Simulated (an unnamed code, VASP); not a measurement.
**Si2Ni: VASP beside the unnamed code**

Aim: how closely do two programs agree when they are given the same cell, functional and k mesh? The structure shown is the end of the unnamed-code relaxation below.

Method: plane waves, with VASP 6.6.1 beside it; PBEsol, in the unnamed code.

## (1) Set-up

Symmetry: I4/mmm, No. 139, tetragonal system. The conventional cell has a = 3.659 Å, b = 3.659 Å, c = 5.691 Å, α = 90.00°, β = 90.00°, γ = 90.00°. Nearest to Si lie 4 Ni at 2.32 Å and 4 Si at 2.59 Å. Nearest to Ni lie 8 Si at 2.32 Å. Farther neighbours are not listed.

## (2) the unnamed code: relaxation, PBEsol

The unnamed code runs on its PAW soft_1 files.

This run makes the geometry at which the two programs are then compared.

The input, input.yaml:

```yaml
crystal:
  lattice:
    - [0.0, 2.5870019497, 2.809494165]
    - [2.5870019497, 0.0, 2.809494165]
    - [2.5870019497, 2.5870019497, 0.0]
  atoms:
    - { symbol: Si, position: [0.25, 0.25, 0.25] }
    - { symbol: Si, position: [0.75, 0.75, 0.75] }
    - { symbol: Ni, position: [0.0, 0.0, 0.0] }
  conventional_axes: [[-1, 1, 1], [1, -1, 1], [1, 1, -1]]
kpoints:
  mp_grid: { grid: [16, 16, 16] }
hamiltonian:
  xc: pbesol
  pseudopotentials: { kind: paw, paw: { folder: soft_1 }, xc_functional: pbe }
scf:
  occupations: { method: methfessel_paxton, width: 0.2 }
output:
  forces: true
  stress: true
  eigenvalues: true
relax:
  adjacent_minimum: "off"
  f_tol: 0.001
  max_steps: 60
  cell: { stress_tol: 0.01, fix: [a, b, gamma] }
```

Run with:

```
dft run input.yaml --threads 4 --pin off --max-ram 10240MiB --backend cpu --events-out ev --progress --plain --runs-dir out
```

Numbers of over 12 decimals in the logs are rounded to 6 here.

The log of the run:

```text
Engine: dft, x86_64-unknown-linux-gnu
Pseudopotentials: kind: paw
Pseudopotential: Si, paw, valence charge 4, recommended cutoff 420 eV (normal), soft_1/Si.paw
Pseudopotential: Ni, paw, valence charge 18, recommended cutoff 420 eV (normal), soft_1/Ni.paw
Functional definition: PBEsol
  exchange = pbesol_x
  correlation = pbesol_c
Crystal: 3 atoms, lattice volume = 37.606 Å³
Basis set: ecut = 420 eV, 733 PW (Γ), exchange–correlation on 54×54×50 points (8 copies of the dense FFT grid, shifted against one another)
Bands: 17, of which v1, the nominal top of the filled ones, is band 13 counted from 1 (12 counted from 0)
Symmetry: 16 space group operations
Space group: I4/mmm (ITA 139), of the structure as read, at distance tolerance 3.4e-5 Å
k-points: 349 of 4096
Non-local potential: Si, projectors of the file, l = 0: 2, l = 1: 2, l = 2: 1
Non-local potential: Ni, projectors of the file, l = 0: 3, l = 1: 2, l = 2: 3, l = 3: 1
PAW form: soft (Blöchl's): semilocal exchange-correlation on the pseudo side does not see the compensation charge
PAW frozen core: Si, regenerated for the run's functional, and the local potential with it (the file was generated under x = pbe(κ = 0.804, μ = 0.219515), c = pbe(β = 0.066725))
PAW frozen core: Ni, regenerated for the run's functional, and the local potential with it (the file was generated under x = pbe(κ = 0.804, μ = 0.219515), c = pbe(β = 0.066725))
PAW one-centre angular grid: Si, 110 points (default); XC on 64 Gauss nodes
PAW one-centre angular grid: Ni, 590 points (default); XC on 64 Gauss nodes
Initial density: superposition of atomic densities (chi_scale 0.1, normalization cell, long waves kept (reshape's long-wave potential 0.00 eV rms))
Initial wavefunctions: pseudopotential atomic-orbital guess
Functional: x = pbesol(κ = 0.804, μ = 0.123457), c = pbesol(β = 0.046)
SCF iter   1: F=—  HF=-7050.065689 eV  |F-HF|=—  |Δ(HF+E_count)|=         —  Δρ=7.95e-2  dr2=3.25e0  ethr=3.10e-3  ⟨swp⟩=5.2  Hψ=30239  notcnv=0
preconditioner: auto → Kerker (q_TF=auto, 2.566 Å⁻¹)  [metal: Δε(μ)=0.007 eV  Ē_g=9.122 eV  σ=0.200 eV  W_gap=0.03  n_scr=14 (ndim 8)  ℏωp=25.7 eV  f_vac=0.000  D(μ)=0.68/eV (n_scr^D=0)]
SCF iter   2: F=—  HF=-7049.595294 eV  |F-HF|=—  |Δ(HF+E_count)|=   4.70e-1  S|Δr|=    0.00e0  Δρ=3.97e-2  dr2=1.02e0  ethr=3.10e-3  ⟨swp⟩=2.0  Hψ=10028  notcnv=0  defer=8
SCF iter   3: F=—  HF=-7049.289606 eV  |F-HF|=—  |Δ(HF+E_count)|=   3.06e-1  S|Δr|=    0.00e0  Δρ=2.27e-2  dr2=1.97e-1  ethr=3.10e-3  ⟨swp⟩=2.7  Hψ=11232  notcnv=0  defer=8
SCF iter   4: F=—  HF=-7049.258526 eV  |F-HF|=—  |Δ(HF+E_count)|=   3.11e-2  S|Δr|=    0.00e0  Δρ=8.65e-3  dr2=2.11e-2  ethr=7.59e-4  ⟨swp⟩=2.0  Hψ=9810  notcnv=0  defer=6
SCF iter   5: F=—  HF=-7049.258325 eV  |F-HF|=—  |Δ(HF+E_count)|=   2.02e-4  S|Δr|=    0.00e0  Δρ=3.45e-3  dr2=4.22e-3  ethr=8.11e-5  ⟨swp⟩=1.9  Hψ=8557  notcnv=0  defer=5
SCF iter   6: F=—  HF=-7049.258211 eV  |F-HF|=—  |Δ(HF+E_count)|=   1.14e-4  S|Δr|=    0.00e0  Δρ=1.69e-3  dr2=1.04e-3  ethr=1.62e-5  ⟨swp⟩=1.0  Hψ=5963  notcnv=0  defer=5
SCF iter   7: F=—  HF=-7049.258147 eV  |F-HF|=—  |Δ(HF+E_count)|=   6.39e-5  S|Δr|=    0.00e0  Δρ=1.71e-4  dr2=1.49e-5  ethr=4.00e-6  ⟨swp⟩=1.1  Hψ=6157  notcnv=0  defer=5
SCF iter   8: F=—  HF=-7049.258156 eV  |F-HF|=—  |Δ(HF+E_count)|=   8.65e-6  S|Δr|=    0.00e0  Δρ=2.89e-5  dr2=3.05e-7  ethr=5.74e-8  ⟨swp⟩=2.3  Hψ=8870  notcnv=0  defer=5
SCF iter   9: F=-7049.258156 eV  HF=-7049.258156 eV  |F-HF|=1.79e-9  |Δ(HF+E_count)|=   1.73e-8  S|Δr|=    0.00e0  Δρ=5.11e-6  dr2=7.27e-9  ethr=3.85e-10  ⟨swp⟩=5.4  Hψ=28496  notcnv=0
SCF 1 converged in 9 iterations: F = -7049.258156 eV  dr2 = 7.27e-9
  greatest PAW one-centre occupation: 1.000 electrons in one spin orbital (limit 2), on the Ni atom at site 2 (counted from 0), in its partial waves of l = 1
relax step   1: F+E_penalty+E_count = -7049.25815591 eV  Δ(F+E_penalty+E_count) = +0.000e0 eV  max|allowed force component| = 4.626e-18 eV/Å  Δτ_max = 0.0000 Å  P = +7.081 GPa  Ω = 37.606 Å³  fix = [a, b, gamma]  reactions: a +9.095, b +9.095 GPa  (9 SCF iters, dr2 threshold 1.00e-7 eV, accepted)
[...]
relax step   2: F+E_penalty+E_count = -7049.26138506 eV  Δ(F+E_penalty+E_count) = -3.229e-3 eV  max|allowed force component| = 4.626e-17 eV/Å  Δτ_max = 0.0000 Å  P = +5.970 GPa  Ω = 37.833 Å³  energy of the carried Pulay correction = -5.182e-5 eV  fix = [a, b, gamma]  reactions: a +8.168, b +8.168 GPa  (5 SCF iters, dr2 threshold 3.00e-7 eV, accepted)
[...]
relax step   3: F+E_penalty+E_count = -7049.26255508 eV  Δ(F+E_penalty+E_count) = -1.170e-3 eV  max|allowed force component| = 4.626e-17 eV/Å  Δτ_max = 0.0000 Å  P = +4.829 GPa  Ω = 38.076 Å³  energy of the carried Pulay correction = -1.068e-4 eV  fix = [a, b, gamma]  reactions: a +7.218, b +7.218 GPa  (6 SCF iters, dr2 threshold 3.00e-7 eV, accepted)
[...]
relax step   4: F+E_penalty+E_count = -7049.26255457 eV  Δ(F+E_penalty+E_count) = +5.134e-7 eV  max|allowed force component| = 4.626e-17 eV/Å  Δτ_max = 0.0000 Å  P = +4.792 GPa  Ω = 38.084 Å³  energy of the carried Pulay correction = -1.086e-4 eV  fix = [a, b, gamma]  reactions: a +7.187, b +7.187 GPa  (4 SCF iters, dr2 threshold 6.42e-9 eV, accepted)
[...]
relax step   5: F+E_penalty+E_count = -7049.26266843 eV  Δ(F+E_penalty+E_count) = -1.139e-4 eV  max|allowed force component| = 6.939e-17 eV/Å  Δτ_max = 0.0000 Å  P = +4.794 GPa  Ω = 38.084 Å³  fix = [a, b, gamma]  reactions: a +7.187, b +7.187 GPa  stress off target by 7.18e-3 GPa on what of the cell is left free  SCF on the basis re-selected at this cell (its energy is not comparable with the rows above)  (7 SCF iters)
basis re-selected at this cell: Δ(F+E_penalty+E_count) = -1.139e-4 eV, ΔP = +0.002 GPa vs the last step (what re-selecting the basis moved, of the pressure what is left beyond the Pulay correction that the steps carried, after the strain that the cell walked since its last selection, with what the two solves' SCF thresholds leave and, on support functions, any second-order correction that the steps lacked; it is no m [...]
SCF converged after 7 iterations
Stability not checked: this state was not tested for a lower state beside it, because cold or Methfessel-Paxton smearing, or corrected tetrahedra, fill the levels in a way that the test cannot read (fill_not_monotonic; see scf.lower_state_search)
Free energy (F): -7049.262668 eV
Harris-Foulkes:  -7049.262668 eV  (|F-HF|=9.09e-13)
Internal energy: -7049.262936 eV  (E = F + TS)
E sigma→0 (E₀):  -7049.262735 eV
Entropy (-TS):   0.000267 eV (0.089 meV/atom)
Fermi energy:    13.726412 eV
--- Per-component energies (eV) ---
  E_band       = -335.278635
  E_kinetic    = 432.079368
  E_local      = -4154.717935  (includes V_loc(G=0)·N_el)
  E_nonlocal   = -75.058913
  E_hartree    = 2152.790592
  E_xc         = -229.331022
  E_vxc        = -248.123406  (∫ρ·V_xc dr)
  E_paw        = -2614.490776  (= ΣΔE_a)
  E_vpaw       = -595.039825  (= ΣTr[D̂ρ^β])
  E_aug_tail   = 0.000855  (compensation charges beyond the density's cutoff)
  E_ewald      = -2560.795515
  E_core_change = 0.260411  (= ΣΔE_core)
  E_smearing   = 0.000267  (= −TS)
  E_closure    = 0.000000  (closes the sum)
  Σ components = -7049.262668   (vs F -7049.262668, Δ=0.00e0)
--- Forces (eV/Å), atoms counted from 1 ---
  atom   1  Si     0.00000000     0.00000000    -0.00000000
  atom   2  Si    -0.00000000     0.00000000     0.00000000
  atom   3  Ni    -0.00000000     0.00000000    -0.00000000
  max |Σ_I F_I| component: 8.33e-17 eV/Å
--- Stress (GPa, compression-positive) ---
        7.187101       0.000000      -0.000000
        0.000000       7.187101      -0.000000
       -0.000000      -0.000000       0.007176
  P = ⅓ Tr σ = 4.7938 GPa (47.938 kbar)
--- Band table (eV; the first three rows and the last of 349) ---
  k-point 0: bands = [... 9 lower, 10.2027, 13.8217, 15.0300, 15.1214, 15.1214, 16.2772, 16.2772, 16.3613]
  k-point 1: bands = [... 9 lower, 10.1896, 13.6273, 14.4106, 14.9212, 15.3427, 15.8426, 16.5216, 16.8148]
  k-point 2: bands = [... 9 lower, 10.1553, 12.7933, 14.3466, 14.5401, 14.7206, 15.8693, 16.9557, 17.3977]
  k-point 348: bands = [... 9 lower, 9.8993, 9.8993, 9.9006, 10.5273, 13.8868, 15.3477, 21.3979, 22.5118]
--- Relaxed structure (4 steps of the walk, 4 accepted, 1 SCFs on fresh bases) ---
  F+E_penalty+E_count = -7049.26266843 eV   max|allowed force component| = 6.939e-17 eV/Å   (the final SCF, on the basis selected at the relaxed cell)
  cell:  # Å, volume = 38.0843 Å³
    - [0.0, 2.5870019497, 2.845260]
    - [2.5870019497, 0.0, 2.845260]
    - [2.5870019497, 2.5870019497, 0.0]
  atoms:
    - { symbol: Si, position: [0.25, 0.25, 0.250000] }
    - { symbol: Si, position: [0.750000, 0.750000, 0.750000] }
    - { symbol: Ni, position: [0, 0, 0] }
```

Wall time 55 s (4 threads of Intel Xeon at 2.50GHz (Skylake/Cascade Lake), shared host); peak memory 0.54 GiB.

Reading the cycles: dr2 is the Hartree energy of the density residual (eV), the measure of convergence; HF is the Harris–Foulkes estimate of the energy, which meets the free energy F at convergence.

## (3) VASP: single point, PBEsol, pair 1

The same cell, functional, mesh and smearing now go to VASP, with its own data sets.

Lines of VASP's logs that name or quote its potential files are left out.

The input, INCAR:

```
SYSTEM = Si2Ni
PREC = Accurate
ENCUT = 600
EDIFF = 1E-06
NELM = 120
ISMEAR = 1
SIGMA = 0.2
LREAL = .FALSE.
ALGO = Normal
GGA = PS
NBANDS = 15
LASPH = .TRUE.
LORBIT = 11
LWAVE = .FALSE.
LCHARG = .FALSE.
ISIF = 2
GGA_COMPAT = .FALSE.
KPAR = 2
```

The input, POSCAR:

```
Si2Ni
1.0
    0.0000000000      2.5870019497      2.8452601813
    2.5870019497      0.0000000000      2.8452601813
    2.5870019497      2.5870019497      0.0000000000
Si Ni
2 1
Direct
    0.2500000000      0.2500000000      0.2500000000
    0.7500000000      0.7500000000      0.7500000000
    0.0000000000      0.0000000000      0.0000000000
```

The input, KPOINTS:

```
Automatic mesh
0
Gamma
16 16 16
0 0 0
```

The projector-augmented-wave data sets are Si and Ni (PBE family, release 64).

Run with:

```
mpirun -np 2 vasp_std
```

The log of the run:

```text
[banner, memory and clock lines left out]
running    2 mpi-ranks, on    1 nodes
 distrk:  each k-point on    1 cores,    2 groups
 distr:  one band on    1 cores,    1 groups

 POSCAR found type information on POSCAR SiNi
 POSCAR found :  2 types and       3 ions
|                                                                             |
|               ----> ADVICE to this user running VASP <----                  |
|                                                                             |
|     You enforced a specific xc type in the INCAR file but a different       |
|     [... a line on the potential file left out ...]
|     I HOPE YOU KNOW WHAT YOU ARE DOING!                                     |
|                                                                             |

 LDA part: xc-table for (Slater+PW92), standard interpolation
 POSCAR, INCAR and KPOINTS ok, starting setup
 FFT: planning ... GRIDC
 FFT: planning ... GRID_SOFT
 FFT: planning ... GRID
 WAVECAR not read
 entering main loop
       N       E                     dE             d eps       ncg     rms          rms(c)
DAV:   1     0.723104951630E+02    0.72310E+02   -0.87168E+03 10478   0.139E+03
DAV:   2    -0.170702934304E+02   -0.89381E+02   -0.82650E+02 11135   0.244E+02
DAV:   3    -0.211650362995E+02   -0.40947E+01   -0.40118E+01 13767   0.565E+01
DAV:   4    -0.212340820285E+02   -0.69046E-01   -0.68993E-01 12459   0.680E+00
DAV:   5    -0.212358150227E+02   -0.17330E-02   -0.17328E-02 13882   0.116E+00    0.176E+01
DAV:   6    -0.260616469703E+02   -0.48258E+01   -0.47536E+01 11310   0.168E+02    0.255E+01
DAV:   7    -0.190583130088E+02    0.70033E+01   -0.14444E+01 13151   0.104E+02    0.408E+00
DAV:   8    -0.189701250845E+02    0.88188E-01   -0.19617E+00 15460   0.224E+01    0.272E+00
DAV:   9    -0.189198597085E+02    0.50265E-01   -0.25901E-01 13557   0.961E+00    0.642E-01
DAV:  10    -0.189179802507E+02    0.18795E-02   -0.89538E-03 15465   0.184E+00    0.301E-01
DAV:  11    -0.189177988702E+02    0.18138E-03   -0.84887E-04 16577   0.330E-01    0.500E-02
DAV:  12    -0.189178139671E+02   -0.15097E-04   -0.42632E-05 13154   0.935E-02    0.233E-02
DAV:  13    -0.189178095739E+02    0.43932E-05   -0.11708E-05 14248   0.879E-02    0.523E-03
DAV:  14    -0.189178095510E+02    0.22977E-07   -0.10576E-06  7769   0.908E-03
   1 F= -.18917810E+02 E0= -.18917871E+02  d E =0.183381E-03
```

Hardware: 2 MPI ranks of Intel Xeon Platinum 8488C (Sapphire Rapids), shared host.

OUTCAR, selected parts (step 3):

```text
ion  position               nearest neighbor table
   1  0.250  0.250  0.250-   3 2.32   3 2.32   3 2.32   3 2.32   2 2.59   2 2.59   2 2.59   2 2.59
                             2 2.85   2 2.85
   2  0.750  0.750  0.750-   3 2.32   3 2.32   3 2.32   3 2.32   1 2.59   1 2.59   1 2.59   1 2.59
                             1 2.85   1 2.85
   3  0.000  0.000  0.000-   2 2.32   2 2.32   2 2.32   1 2.32   2 2.32   1 2.32   1 2.32   1 2.32

  LATTYP: Found a body centered tetragonal cell.
 ALAT       =     3.6585732432
 C/A-ratio  =     1.5553933144

 Subroutine GETGRP returns: Found 16 space group operations
 (whereof 16 operations were pure point group operations)

The static configuration has the point symmetry D_4h.

 Found    349 irreducible k-points:

   k-points           NKPTS =    349   k-points in BZ     NKDIM =    349   number of bands    NBANDS=     15

   dimension x,y,z NGX =    32 NGY =   32 NGZ =   30
   dimension x,y,z NGXF=    64 NGYF=   64 NGZF=   60

   ENCUT  =  600.0 eV  44.10 Ry    6.64 a.u.   7.68  7.68  7.31*2*pi/ulx,y,z

   NELECT =      18.0000    total number of electrons

 k-points in reciprocal lattice and weights: Automatic mesh
   0.00000000  0.00000000  0.00000000       0.000
   0.06250000  0.00000000  0.00000000       0.002
   0.12500000  0.00000000  0.00000000       0.002
   0.18750000 -0.00000000  0.00000000       0.002
   0.25000000  0.00000000  0.00000000       0.002
   0.31250000  0.00000000  0.00000000       0.002
   0.37500000 -0.00000000  0.00000000       0.002
   0.43750000  0.00000000  0.00000000       0.002
   0.50000000  0.00000000  0.00000000       0.001
[...]
-0.31250000  0.18750000  0.50000000       0.001
  -0.25000000  0.25000000  0.50000000       0.000

 average (electrostatic) potential at core
       1 -79.1253       2 -79.1253       3 -81.7350

 E-fermi :  10.8722

 k-point     1 :       0.0000    0.0000    0.0000
  band No.  band energies     occupation
    ...
      2       5.3796      2.00000
      3       5.3796      2.00000
      4       5.6837      2.00000
      5       7.0321      2.00000
      6       7.3480      2.00000
      7      10.9941      0.15167
      8      12.2133     -0.00000
      9      12.2600     -0.00000
     10      12.2600     -0.00000
     11      13.4573     -0.00000
    ...

 k-point     2 :       0.0625    0.0000    0.0000
  band No.  band energies     occupation
    ...
      3       5.4026      2.00000
      4       5.6750      2.00000
      5       7.0212      2.00000
      6       7.3352      2.00000
      7      10.7884      1.64473
      8      11.5813     -0.00001
      9      12.0654     -0.00000
     10      12.5101     -0.00000
     11      12.9971     -0.00000
     12      13.6970     -0.00000
    ...

 k-point     3 :       0.1250    0.0000    0.0000
  band No.  band energies     occupation
    ...
      3       5.4692      2.00000
      4       5.6892      2.00000
      5       6.9963      2.00000
      6       7.3014      2.00000
      7       9.9466      2.00000
      8      11.5182     -0.00005
      9      11.6902     -0.00000
     10      11.8891     -0.00000
     11      13.0244     -0.00000
     12      14.1273     -0.00000
    ...

  Total        1.6972309      1.6972309      0.0202110      0.0000000     -0.0000000      0.0000000
  in kB       71.4012816     71.4012816      0.8502615      0.0000000     -0.0000000      0.0000000
  external PRESSURE =      47.8842749 kB  Pullay stress =       0.0000000 kB

  energy-cutoff  :      600.00
  volume of cell :       38.08
      direct lattice vectors                 reciprocal lattice vectors
     0.000000000  2.587001950  2.845260181    -0.193273917  0.193273917  0.175730853
     2.587001950  0.000000000  2.845260181     0.193273917 -0.193273917  0.175730853
     2.587001950  2.587001950  0.000000000     0.193273917  0.193273917 -0.175730853

 POSITION                                       TOTAL-FORCE (eV/Angst)
 -----------------------------------------------------------------------------------
      1.29350      1.29350      1.42263        -0.000000     -0.000000      0.000000
      3.88050      3.88050      4.26789         0.000000      0.000000     -0.000000
      0.00000      0.00000      0.00000        -0.000000     -0.000000      0.000000
 -----------------------------------------------------------------------------------
    total drift:                                0.000000     -0.000000      0.000000

  FREE ENERGIE OF THE ION-ELECTRON SYSTEM (eV)
  ---------------------------------------------------
  free  energy   TOTEN  =       -18.9178095510 eV

  energy  without entropy=      -18.9179929324  energy(sigma->0) =      -18.91787068

 total charge
# of ion       s       p       d       tot
------------------------------------------
    1        0.734   0.876   0.000   1.610
    2        0.734   0.876   0.000   1.610
    3        0.578   0.845   8.479   9.902
--------------------------------------------------
tot          2.046   2.597   8.479  13.122

[... 3 further parts left out ...]
```

This run has no spin polarisation, so a moment on Ni, if there is one, isn't seen.

## (4) Side by side

Known differences besides the potentials themselves: the data sets hold 26 valence electrons in the unnamed code (on its PAW soft_1 files) and 18 in VASP; the cutoff is 420 eV in the unnamed code and 600 eV in VASP; the unnamed code makes its cores anew for this functional, VASP keeps those of its PBE data sets; the unnamed code's pressure holds a Pulay correction, VASP's none. Total energies have different zeros and are not compared.

The two programs side by side:

```csv
quantity,unnamed code,VASP,difference
pressure (GPa),4.79,4.79,+0.01
```

## (5) the unnamed code: relaxation, PBEsol

This run makes the geometry at which the two programs are then compared. The cell compared in this pair holds 38.39 Å³, against 38.08 Å³ for the pair before.

The structure compared here is the end of the unnamed-code relaxation.

Edit input.yaml of step 2 so:

```diff
@@ -2,5 +2,5 @@
   lattice:
-    - [0.0, 2.5870019497, 2.809494165]
-    - [2.5870019497, 0.0, 2.809494165]
-    - [2.5870019497, 2.5870019497, 0.0]
+    - [0.0, 2.6139498867, 2.7722317412]
+    - [2.6139498867, 0.0, 2.7722317412]
+    - [2.6139498867, 2.6139498867, 0.0]
   atoms:
```

Run with:

```
dft run input.yaml --threads 4 --pin off --max-ram 10240MiB --backend cpu --events-out ev --progress --plain --runs-dir out
```

The log of the run:

```text
[...]
Crystal: 3 atoms, lattice volume = 37.884 Å³
Basis set: ecut = 420 eV, 741 PW (Γ), exchange–correlation on 54×54×50 points (8 copies of the dense FFT grid, shifted against one another)
Bands: 17, of which v1, the nominal top of the filled ones, is band 13 counted from 1 (12 counted from 0)
Symmetry: 16 space group operations
[...]
k-points: 349 of 4096
[...]
--- Relaxed structure (4 steps of the walk, 4 accepted, 1 SCFs on fresh bases) ---
[...]
cell:  # Å, volume = 38.3931 Å³
    - [0.0, 2.6139498867, 2.809494]
    - [2.6139498867, 0.0, 2.809494]
    - [2.6139498867, 2.6139498867, 0.0]
  atoms:
    - { symbol: Si, position: [0.250000, 0.250000, 0.250000] }
    - { symbol: Si, position: [0.750000, 0.750000, 0.75] }
    - { symbol: Ni, position: [0, 0, 0] }
[key lines of the parts left out:]
SCF converged after 6 iterations
Free energy (F): -7049.292320 eV
Fermi energy:    13.613059 eV
P = ⅓ Tr σ = 3.2769 GPa (32.769 kbar)
```

Run time: 62 s. Hardware: 4 threads of Intel Xeon at 2.50GHz (Skylake/Cascade Lake), shared host; peak memory 0.54 GiB.

(Continued in part 2 of 2.)

[Lines on the potential files, build, host, timing and source positions are cut from VASP's logs without a mark.]

[Logs are printed without paths, hosts, clocks, repeated set-up lines and the standing remarks that a program may print on its own settings, such as how far it seeks lower states.]

[Hosts, paths, dates, database ids (printed as entryN), source tags and the programs' standing remarks are cut or masked in the printed files.]

[VASP runs that did not converge can be left out without a line of their own.]
